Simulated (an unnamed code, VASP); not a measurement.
## CdCu2GeSe4 in two plane-wave programs

One calculation is typed for both programs; each brings its own data sets and cutoff. How far apart do they land? The cell is taken from a series of VASP runs on this material, whose earlier steps may have relaxed, scaled or displaced it; both programs get it as it stands. Other levels of theory on this material are compared in a session of their own.

Main program and level: unnamed code; plane waves, with VASP 6.6.1 beside it; band structure at r2SCAN, DFT+U.

## (1) Starting point

It takes space group I-42m (No. 121, tetragonal). The conventional cell has a = 5.748 Å, b = 5.748 Å, c = 11.053 Å, α = 90.00°, β = 90.00°, γ = 90.00°. Nearest to Cd lie 4 Se at 2.65 Å. Nearest to Se lie 1 Ge at 2.38 Å and 2 Cu at 2.41 Å and 1 Cd at 2.65 Å. Ge has 4 Se at 2.38 Å nearest. Nearest to Cu lie 4 Se at 2.41 Å. Farther neighbours and most contacts between anions are not listed.

Structure file:

```cif
data_structure
_symmetry_space_group_name_H-M 'P 1'
_symmetry_Int_Tables_number 1
_cell_length_a 6.8604
_cell_length_b 6.8604
_cell_length_c 6.8604
_cell_angle_alpha 130.464
_cell_angle_beta 130.464
_cell_angle_gamma 72.665
_cell_volume 182.61
loop_
_atom_site_label
_atom_site_type_symbol
_atom_site_fract_x
_atom_site_fract_y
_atom_site_fract_z
_atom_site_occupancy
Cd1 Cd 0.00000 0.00000 0.00000 1
Se2 Se 0.13680 0.59580 0.00000 1
Se3 Se 0.86320 0.86320 0.45900 1
Se4 Se 0.59580 0.13680 0.00000 1
Se5 Se 0.40420 0.40420 0.54100 1
Ge6 Ge 0.50000 0.50000 0.00000 1
Cu7 Cu 0.75000 0.25000 0.50000 1
Cu8 Cu 0.25000 0.75000 0.50000 1
```

## (2) VASP: band structure, r2SCAN, DFT+U

Levels along a path test the potential and the projectors away from the mesh points.

Lines of VASP's logs that name or quote its potential files are left out.

INCAR reads:

```
SYSTEM = CdCu2GeSe4
PREC = Accurate
ENCUT = 360
EDIFF = 1E-06
NELM = 100
ISMEAR = 0
SIGMA = 0.03
LREAL = .FALSE.
ALGO = Normal
METAGGA = R2SCAN
LASPH = .TRUE.
NBANDS = 56
LDAU = .TRUE.
LDAUTYPE = 2
LDAUL = -1 -1 -1 2
LDAUU = 0 0 0 3.5
LDAUJ = 0 0 0 0
LDAUPRINT = 1
LMAXMIX = 4
LORBIT = 11
LWAVE = .FALSE.
LCHARG = .FALSE.
KPAR = 4
```

POSCAR reads:

```
CdCu2GeSe4
1.0
   -2.8741000000      2.8741000000      5.5266500000
    2.8741000000     -2.8741000000      5.5266500000
    2.8741000000      2.8741000000     -5.5266500000
Cd Se Ge Cu
1 4 1 2
Direct
    0.0000000000      0.0000000000      0.0000000000
    0.1368000000      0.5958000000      0.0000000000
    0.8632000000      0.8632000000      0.4590000000
    0.5958000000      0.1368000000      0.0000000000
    0.4042000000      0.4042000000      0.5410000000
    0.5000000000      0.5000000000      0.0000000000
    0.7500000000      0.2500000000      0.5000000000
    0.2500000000      0.7500000000      0.5000000000
```

KPOINTS reads:

```
Automatic mesh
0
Gamma
6 6 6
0 0 0
```

KPOINTS_OPT reads:

```
Line mode
8
Line-mode
Reciprocal
  0.00000000   0.00000000   0.00000000 GAMMA
  0.00000000   0.00000000   0.50000000 X

  0.00000000   0.00000000   0.50000000 X
 -0.13522277   0.13522277   0.50000000 Y

 -0.13522277   0.13522277   0.50000000 Y
 -0.31761139   0.31761139   0.31761139 S

 -0.31761139   0.31761139   0.31761139 S
  0.00000000   0.00000000   0.00000000 GAMMA

  0.00000000   0.00000000   0.00000000 GAMMA
  0.50000000   0.50000000  -0.50000000 Z

  0.50000000   0.50000000  -0.50000000 Z
  0.31761139   0.68238861  -0.31761139 S1

  0.31761139   0.68238861  -0.31761139 S1
  0.00000000   0.50000000   0.00000000 N

  0.00000000   0.50000000   0.00000000 N
  0.25000000   0.25000000   0.25000000 P

  0.25000000   0.25000000   0.25000000 P
  0.50000000   0.50000000  -0.13522277 Y1

  0.50000000   0.50000000  -0.13522277 Y1
  0.50000000   0.50000000  -0.50000000 Z

  0.00000000   0.00000000   0.50000000 X
  0.25000000   0.25000000   0.25000000 P
```

The projector-augmented-wave data sets are Cd, Se, Ge_d and Cu (PBE family, release 64).

On the command line:

```console
$ mpirun -np 4 vasp_std
```

Numbers of over 12 decimals in the logs are rounded to 6 here.

Output:

```text
[banner, memory and clock lines left out]
running    4 mpi-ranks, on    1 nodes
 distrk:  each k-point on    1 cores,    4 groups
 distr:  one band on    1 cores,    1 groups

 POSCAR found type information on POSCAR CdSeGeCu
 POSCAR found :  4 types and       8 ions
|                                                                             |
|               ----> ADVICE to this user running VASP <----                  |
|                                                                             |
|     You enforced a specific xc type in the INCAR file but a different       |
|     [... a line on the potential file left out ...]
|     I HOPE YOU KNOW WHAT YOU ARE DOING!                                     |
|                                                                             |

 LDA part: xc-table for (None), standard interpolation
 POSCAR, INCAR and KPOINTS ok, starting setup
 FFT: planning ... GRIDC
 FFT: planning ... GRID_SOFT
 FFT: planning ... GRID
 WAVECAR not read
 entering main loop
       N       E                     dE             d eps       ncg     rms          rms(c)
DAV:   1     0.544783585098E+03    0.54478E+03   -0.25226E+04  4208   0.156E+03
DAV:   2    -0.222625626710E+02   -0.56705E+03   -0.52661E+03  3392   0.494E+02
DAV:   3    -0.121792642812E+03   -0.99530E+02   -0.96365E+02  3928   0.149E+02
DAV:   4    -0.127736972964E+03   -0.59443E+01   -0.59125E+01  4080   0.404E+01
DAV:   5    -0.127898719423E+03   -0.16175E+00   -0.16169E+00  4152   0.699E+00    0.103E+01
DAV:   6    -0.114612517413E+03    0.13286E+02   -0.12397E+01  4320   0.517E+01    0.944E+00
DAV:   7    -0.114102449287E+03    0.51007E+00   -0.28152E+00  4904   0.303E+01    0.647E+00
DAV:   8    -0.114119563994E+03   -0.17115E-01   -0.43792E-01  5008   0.597E+00    0.171E+00
DAV:   9    -0.114121602511E+03   -0.20385E-02   -0.42779E-02  5168   0.338E+00    0.389E-01
DAV:  10    -0.114123052773E+03   -0.14503E-02   -0.76129E-03  4600   0.493E-01    0.139E-01
DAV:  11    -0.114123359292E+03   -0.30652E-03   -0.11918E-03  4760   0.370E-01    0.735E-02
DAV:  12    -0.114123341983E+03    0.17309E-04   -0.37737E-04  4648   0.370E-01    0.330E-02
DAV:  13    -0.114123347705E+03   -0.57217E-05   -0.44745E-05  5152   0.862E-02    0.119E-02
DAV:  14    -0.114123346264E+03    0.14408E-05   -0.12061E-05  4752   0.302E-02    0.686E-03
DAV:  15    -0.114123347552E+03   -0.12880E-05   -0.14081E-06  2384   0.160E-02    0.136E-03
DAV:  16    -0.114123347736E+03   -0.18462E-06   -0.47283E-07  2312   0.411E-03
   1 F= -.11412335E+03 E0= -.11412335E+03  d E =-.128933E-19
 Start KPOINTS_OPT (optional k-point list driver)
k-point batch [1-30\88]
       N       E                     dE             ncg
DAV:   1     0.890165477933E+04   -0.24239E+05     4240
DAV:   2    -0.818742311304E+04   -0.17089E+05     3384
DAV:   3    -0.111092506627E+05   -0.29218E+04     3944
DAV:   4    -0.112803687771E+05   -0.17112E+03     3992
DAV:   5    -0.112848577857E+05   -0.44890E+01     4128
DAV:   6    -0.112850383176E+05   -0.18053E+00     4344
DAV:   7    -0.112850439769E+05   -0.56594E-02     4576
DAV:   8    -0.112850441690E+05   -0.19209E-03     4352
DAV:   9    -0.112850441793E+05   -0.10305E-04     3016
DAV:  10    -0.112850441797E+05   -0.37227E-06     2400
[...]
k-point batch [61-88\88]
       N       E                     dE             ncg
DAV:   1     0.108720984807E+05   -0.31454E+05     3912
DAV:   2    -0.508841813660E+04   -0.15961E+05     3136
DAV:   3    -0.789806039837E+04   -0.28096E+04     3624
DAV:   4    -0.806703750230E+04   -0.16898E+03     3784
DAV:   5    -0.807143689212E+04   -0.43994E+01     3840
DAV:   6    -0.807161837979E+04   -0.18149E+00     4184
DAV:   7    -0.807162344757E+04   -0.50678E-02     4208
DAV:   8    -0.807162365123E+04   -0.20367E-03     4176
DAV:   9    -0.807162366196E+04   -0.10723E-04     2984
DAV:  10    -0.807162366221E+04   -0.25782E-06     2272
```

Parts of OUTCAR (step 2):

```text
ion  position               nearest neighbor table
   1  0.000  0.000  0.000-   3 2.65   5 2.65   4 2.65   2 2.65
   2  0.137  0.596  0.000-   6 2.38   7 2.41   8 2.41   1 2.65
   3  0.863  0.863  0.459-   6 2.38   7 2.41   8 2.41   1 2.65
   4  0.596  0.137  0.000-   6 2.38   8 2.41   7 2.41   1 2.65
   5  0.404  0.404  0.541-   6 2.38   7 2.41   8 2.41   1 2.65
   6  0.500  0.500  0.000-   3 2.38   2 2.38   4 2.38   5 2.38
   7  0.750  0.250  0.500-   5 2.41   2 2.41   4 2.41   3 2.41
   8  0.250  0.750  0.500-   5 2.41   4 2.41   2 2.41   3 2.41

  LATTYP: Found a body centered tetragonal cell.
 ALAT       =     5.7482000000
 C/A-ratio  =     1.9229149995

 Subroutine GETGRP returns: Found  8 space group operations
 (whereof  8 operations were pure point group operations)

The static configuration has the point symmetry D_2d.

 Found     30 irreducible k-points:

   k-points           NKPTS =     30   k-points in BZ     NKDIM =     30   number of bands    NBANDS=     56

   dimension x,y,z NGX =    42 NGY =   42 NGZ =   42
   dimension x,y,z NGXF=    84 NGYF=   84 NGZF=   84

   ENCUT  =  360.0 eV  26.46 Ry    5.14 a.u.  10.61 10.61 10.61*2*pi/ulx,y,z

   NELECT =      72.0000    total number of electrons

 k-points in reciprocal lattice and weights: Automatic mesh
   0.00000000  0.00000000  0.00000000       0.005
   0.16666667  0.00000000 -0.00000000       0.037
   0.33333333  0.00000000 -0.00000000       0.037
   0.50000000  0.00000000 -0.00000000       0.019
   0.16666667  0.16666667 -0.00000000       0.037
   0.33333333  0.16666667 -0.00000000       0.074
   0.50000000  0.16666667 -0.00000000       0.074
  -0.33333333  0.16666667  0.00000000       0.074
  -0.16666667  0.16666667  0.00000000       0.019
[...]
-0.33333333 -0.33333333  0.33333333       0.009
   0.50000000  0.50000000  0.50000000       0.005

atom =   7  type =  4  l = 2

 onsite density matrix

spin component  1

  0.9387 -0.0000 -0.0000 -0.0000 -0.0102
 -0.0000  0.9459  0.0000  0.0000  0.0000
 -0.0000  0.0000  0.9438 -0.0000  0.0000
 -0.0000  0.0000 -0.0000  0.9459 -0.0000
 -0.0102  0.0000  0.0000 -0.0000  0.9392

spin component  2

 occupancies and eigenvectors

  o =  0.9288  v = -0.7149  0.0000 -0.0000 -0.0000 -0.6993  0.0000  0.0000  0.0000  0.0000  0.0000      0.0000  0.0000  0.0000  0.0000  0.0000  0.0000  0.0000  0.0000  0.0000  0.0000
  o =  0.9288  v =  0.0000  0.0000  0.0000  0.0000  0.0000 -0.7149  0.0000 -0.0000 -0.0000 -0.6993      0.0000  0.0000  0.0000  0.0000  0.0000  0.0000  0.0000  0.0000  0.0000  0.0000
  o =  0.9438  v =  0.0000 -0.0000 -1.0000 -0.0000  0.0000  0.0000  0.0000  0.0000  0.0000  0.0000      0.0000  0.0000  0.0000  0.0000  0.0000  0.0000  0.0000  0.0000  0.0000  0.0000
  o =  0.9438  v =  0.0000  0.0000  0.0000  0.0000  0.0000  0.0000 -0.0000 -1.0000 -0.0000  0.0000      0.0000  0.0000  0.0000  0.0000  0.0000  0.0000  0.0000  0.0000  0.0000  0.0000
  o =  0.9459  v =  0.0000  0.0000  0.0000  0.0000  0.0000  0.0000 -1.0000  0.0000  0.0000  0.0000      0.0000  0.0000  0.0000  0.0000  0.0000  0.0000  0.0000  0.0000  0.0000  0.0000
  o =  0.9459  v =  0.0000 -1.0000  0.0000  0.0000  0.0000  0.0000  0.0000  0.0000  0.0000  0.0000      0.0000  0.0000  0.0000  0.0000  0.0000  0.0000  0.0000  0.0000  0.0000  0.0000
  o =  0.9459  v =  0.0000 -0.0000  0.0000 -1.0000  0.0000  0.0000  0.0000  0.0000  0.0000  0.0000      0.0000  0.0000  0.0000  0.0000  0.0000  0.0000  0.0000  0.0000  0.0000  0.0000
  o =  0.9459  v =  0.0000  0.0000  0.0000  0.0000  0.0000  0.0000 -0.0000  0.0000 -1.0000  0.0000      0.0000  0.0000  0.0000  0.0000  0.0000  0.0000  0.0000  0.0000  0.0000  0.0000
  o =  0.9491  v =  0.0000  0.0000  0.0000  0.0000  0.0000  0.6993  0.0000 -0.0000 -0.0000 -0.7149      0.0000  0.0000  0.0000  0.0000  0.0000  0.0000  0.0000  0.0000  0.0000  0.0000
  o =  0.9491  v =  0.6993  0.0000 -0.0000 -0.0000 -0.7149  0.0000  0.0000  0.0000  0.0000  0.0000      0.0000  0.0000  0.0000  0.0000  0.0000  0.0000  0.0000  0.0000  0.0000  0.0000

atom =   8  type =  4  l = 2

 onsite density matrix

spin component  1

  0.9387 -0.0000  0.0000 -0.0000  0.0102
 -0.0000  0.9459 -0.0000 -0.0000 -0.0000
  0.0000 -0.0000  0.9438  0.0000  0.0000
 -0.0000 -0.0000  0.0000  0.9459 -0.0000
  0.0102 -0.0000  0.0000 -0.0000  0.9392

spin component  2

 occupancies and eigenvectors

  o =  0.9288  v =  0.7149 -0.0000  0.0000  0.0000 -0.6993  0.0000  0.0000  0.0000  0.0000  0.0000      0.0000  0.0000  0.0000  0.0000  0.0000  0.0000  0.0000  0.0000  0.0000  0.0000
  o =  0.9288  v =  0.0000  0.0000  0.0000  0.0000  0.0000  0.7149 -0.0000  0.0000  0.0000 -0.6993      0.0000  0.0000  0.0000  0.0000  0.0000  0.0000  0.0000  0.0000  0.0000  0.0000
  o =  0.9438  v =  0.0000  0.0000  1.0000 -0.0000  0.0000  0.0000  0.0000  0.0000  0.0000  0.0000      0.0000  0.0000  0.0000  0.0000  0.0000  0.0000  0.0000  0.0000  0.0000  0.0000
  o =  0.9438  v =  0.0000  0.0000  0.0000  0.0000  0.0000  0.0000  0.0000  1.0000 -0.0000  0.0000      0.0000  0.0000  0.0000  0.0000  0.0000  0.0000  0.0000  0.0000  0.0000  0.0000
  o =  0.9459  v =  0.0000  0.0000 -0.0000 -1.0000 -0.0000  0.0000  0.0000  0.0000  0.0000  0.0000      0.0000  0.0000  0.0000  0.0000  0.0000  0.0000  0.0000  0.0000  0.0000  0.0000
  o =  0.9459  v =  0.0000  0.0000  0.0000  0.0000  0.0000  0.0000 -1.0000  0.0000 -0.0000  0.0000      0.0000  0.0000  0.0000  0.0000  0.0000  0.0000  0.0000  0.0000  0.0000  0.0000
  o =  0.9459  v =  0.0000 -1.0000  0.0000 -0.0000  0.0000  0.0000  0.0000  0.0000  0.0000  0.0000      0.0000  0.0000  0.0000  0.0000  0.0000  0.0000  0.0000  0.0000  0.0000  0.0000
  o =  0.9459  v =  0.0000  0.0000  0.0000  0.0000  0.0000  0.0000  0.0000 -0.0000 -1.0000 -0.0000      0.0000  0.0000  0.0000  0.0000  0.0000  0.0000  0.0000  0.0000  0.0000  0.0000
  o =  0.9491  v =  0.0000  0.0000  0.0000  0.0000  0.0000  0.6993  0.0000 -0.0000 -0.0000  0.7149      0.0000  0.0000  0.0000  0.0000  0.0000  0.0000  0.0000  0.0000  0.0000  0.0000
  o =  0.9491  v =  0.6993  0.0000 -0.0000 -0.0000  0.7149  0.0000  0.0000  0.0000  0.0000  0.0000      0.0000  0.0000  0.0000  0.0000  0.0000  0.0000  0.0000  0.0000  0.0000  0.0000

 average (electrostatic) potential at core
       1 -44.0176       2 -59.5992       3 -59.5992       4 -59.5992       5 -59.5992
       6 -81.9607       7 -71.6231       8 -71.6231

 E-fermi :   3.2246

 k-point     1 :       0.0000    0.0000    0.0000
  band No.  band energies     occupation
    ...
     32       1.0775      2.00000
     33       1.2097      2.00000
     34       3.0299      2.00000
     35       3.0420      2.00000
     36       3.0421      2.00000
     37       3.5736      0.00000
     38       5.3083      0.00000
     39       6.4977      0.00000
     40       6.7242      0.00000
     41       7.1404      0.00000
    ...

 k-point     2 :       0.1667    0.0000   -0.0000
  band No.  band energies     occupation
    ...
     32       1.1885      2.00000
     33       1.4563      2.00000
     34       2.2521      2.00000
     35       2.8053      2.00000
     36       2.9249      2.00000
     37       4.3499      0.00000
     38       5.6889      0.00000
     39       6.2124      0.00000
     40       6.9585      0.00000
     41       7.0890      0.00000
    ...

 k-point     3 :       0.3333    0.0000   -0.0000
  band No.  band energies     occupation
    ...
     32       1.5294      2.00000
     33       1.6209      2.00000
     34       1.8400      2.00000
     35       2.2810      2.00000
     36       2.6342      2.00000
     37       4.9315      0.00000
     38       6.1084      0.00000
     39       6.6646      0.00000
     40       6.8244      0.00000
     41       7.1589      0.00000
    ...

 k-point     4 :       0.5000    0.0000   -0.0000
  band No.  band energies     occupation
    ...
     32       1.4901      2.00000
     33       1.6037      2.00000
     34       1.9225      2.00000
     35       2.1923      2.00000
     36       2.2561      2.00000
     37       5.0799      0.00000
     38       6.5346      0.00000
     39       6.6931      0.00000
     40       7.0511      0.00000
     41       7.7952      0.00000
    ...

 k-point     5 :       0.1667    0.1667   -0.0000
  band No.  band energies     occupation
    ...
     32       1.1205      2.00000
     33       1.6903      2.00000
     34       1.7180      2.00000
     35       2.7951      2.00000
     36       2.8056      2.00000
     37       4.5026      0.00000
     38       5.8578      0.00000
     39       6.1246      0.00000
     40       6.7201      0.00000
     41       7.1276      0.00000
    ...

 k-point     6 :       0.3333    0.1667   -0.0000
  band No.  band energies     occupation
    ...
     32       1.3669      2.00000
     33       1.5604      2.00000
     34       1.9300      2.00000
     35       2.4077      2.00000
     36       2.6370      2.00000
     37       4.7030      0.00000
     38       5.9462      0.00000
     39       6.5905      0.00000
     40       6.7166      0.00000
     41       7.4049      0.00000
    ...

  Total        0.8728619      0.8728619      0.9248892      0.0000000     -0.0000000      0.0000000
  in kB        7.6582652      7.6582652      8.1147398      0.0000000     -0.0000000      0.0000000
  external PRESSURE =       7.8104234 kB  Pullay stress =       0.0000000 kB

  energy-cutoff  :      360.00
  volume of cell :      182.61
      direct lattice vectors                 reciprocal lattice vectors
    -2.874100000  2.874100000  5.526650000     0.000000000  0.173967503  0.090470719
     2.874100000 -2.874100000  5.526650000     0.173967503  0.000000000  0.090470719
     2.874100000  2.874100000 -5.526650000     0.173967503  0.173967503  0.000000000

 POSITION                                       TOTAL-FORCE (eV/Angst)
 -----------------------------------------------------------------------------------
      0.00000      0.00000      0.00000        -0.000000     -0.000000      0.000000
      1.31921     -1.31921      4.04882         0.018675     -0.018675     -0.111765
      1.31921      1.31921      7.00448         0.018675      0.018675      0.111765
     -1.31921      1.31921      4.04882        -0.018675      0.018675     -0.111765
      1.55489      1.55489      1.47783        -0.018675     -0.018675      0.111765
      0.00000      0.00000      5.52665         0.000000     -0.000000      0.000000
      0.00000      2.87410      2.76333        -0.000000     -0.000000      0.000000
      2.87410      0.00000      2.76333         0.000000     -0.000000      0.000000
 -----------------------------------------------------------------------------------
    total drift:                               -0.000962     -0.000962     -0.000934

  FREE ENERGIE OF THE ION-ELECTRON SYSTEM (eV)
  ---------------------------------------------------
  free  energy   TOTEN  =      -114.1233477364 eV

  energy  without entropy=     -114.1233477364  energy(sigma->0) =     -114.12334774

 total charge
# of ion       s       p       d       tot
------------------------------------------
    1        0.431   0.299   9.555  10.285
    2        1.446   2.423   0.047   3.916
    3        1.446   2.423   0.047   3.916
    4        1.446   2.423   0.047   3.916
    5        1.446   2.423   0.047   3.916
    6        1.090   1.125  10.105  12.320
    7        0.351   0.336   9.405  10.092
    8        0.351   0.336   9.405  10.092
--------------------------------------------------
tot          8.008  11.786  38.658  58.453
```

The run ends at a pressure of 0.78 GPa, with forces up to 0.11 eV/Å.

(Continued in part 2 of 2.)

[Lines on the potential files, build, host, timing and source positions are cut from VASP's logs without a mark.]

[Logs are printed without paths, hosts, clocks, repeated set-up lines and the standing remarks that a program may print on its own settings, such as how far it seeks lower states.]

[Hosts, paths, dates, database ids (printed as entryN), source tags and the programs' standing remarks are cut or masked in the printed files.]
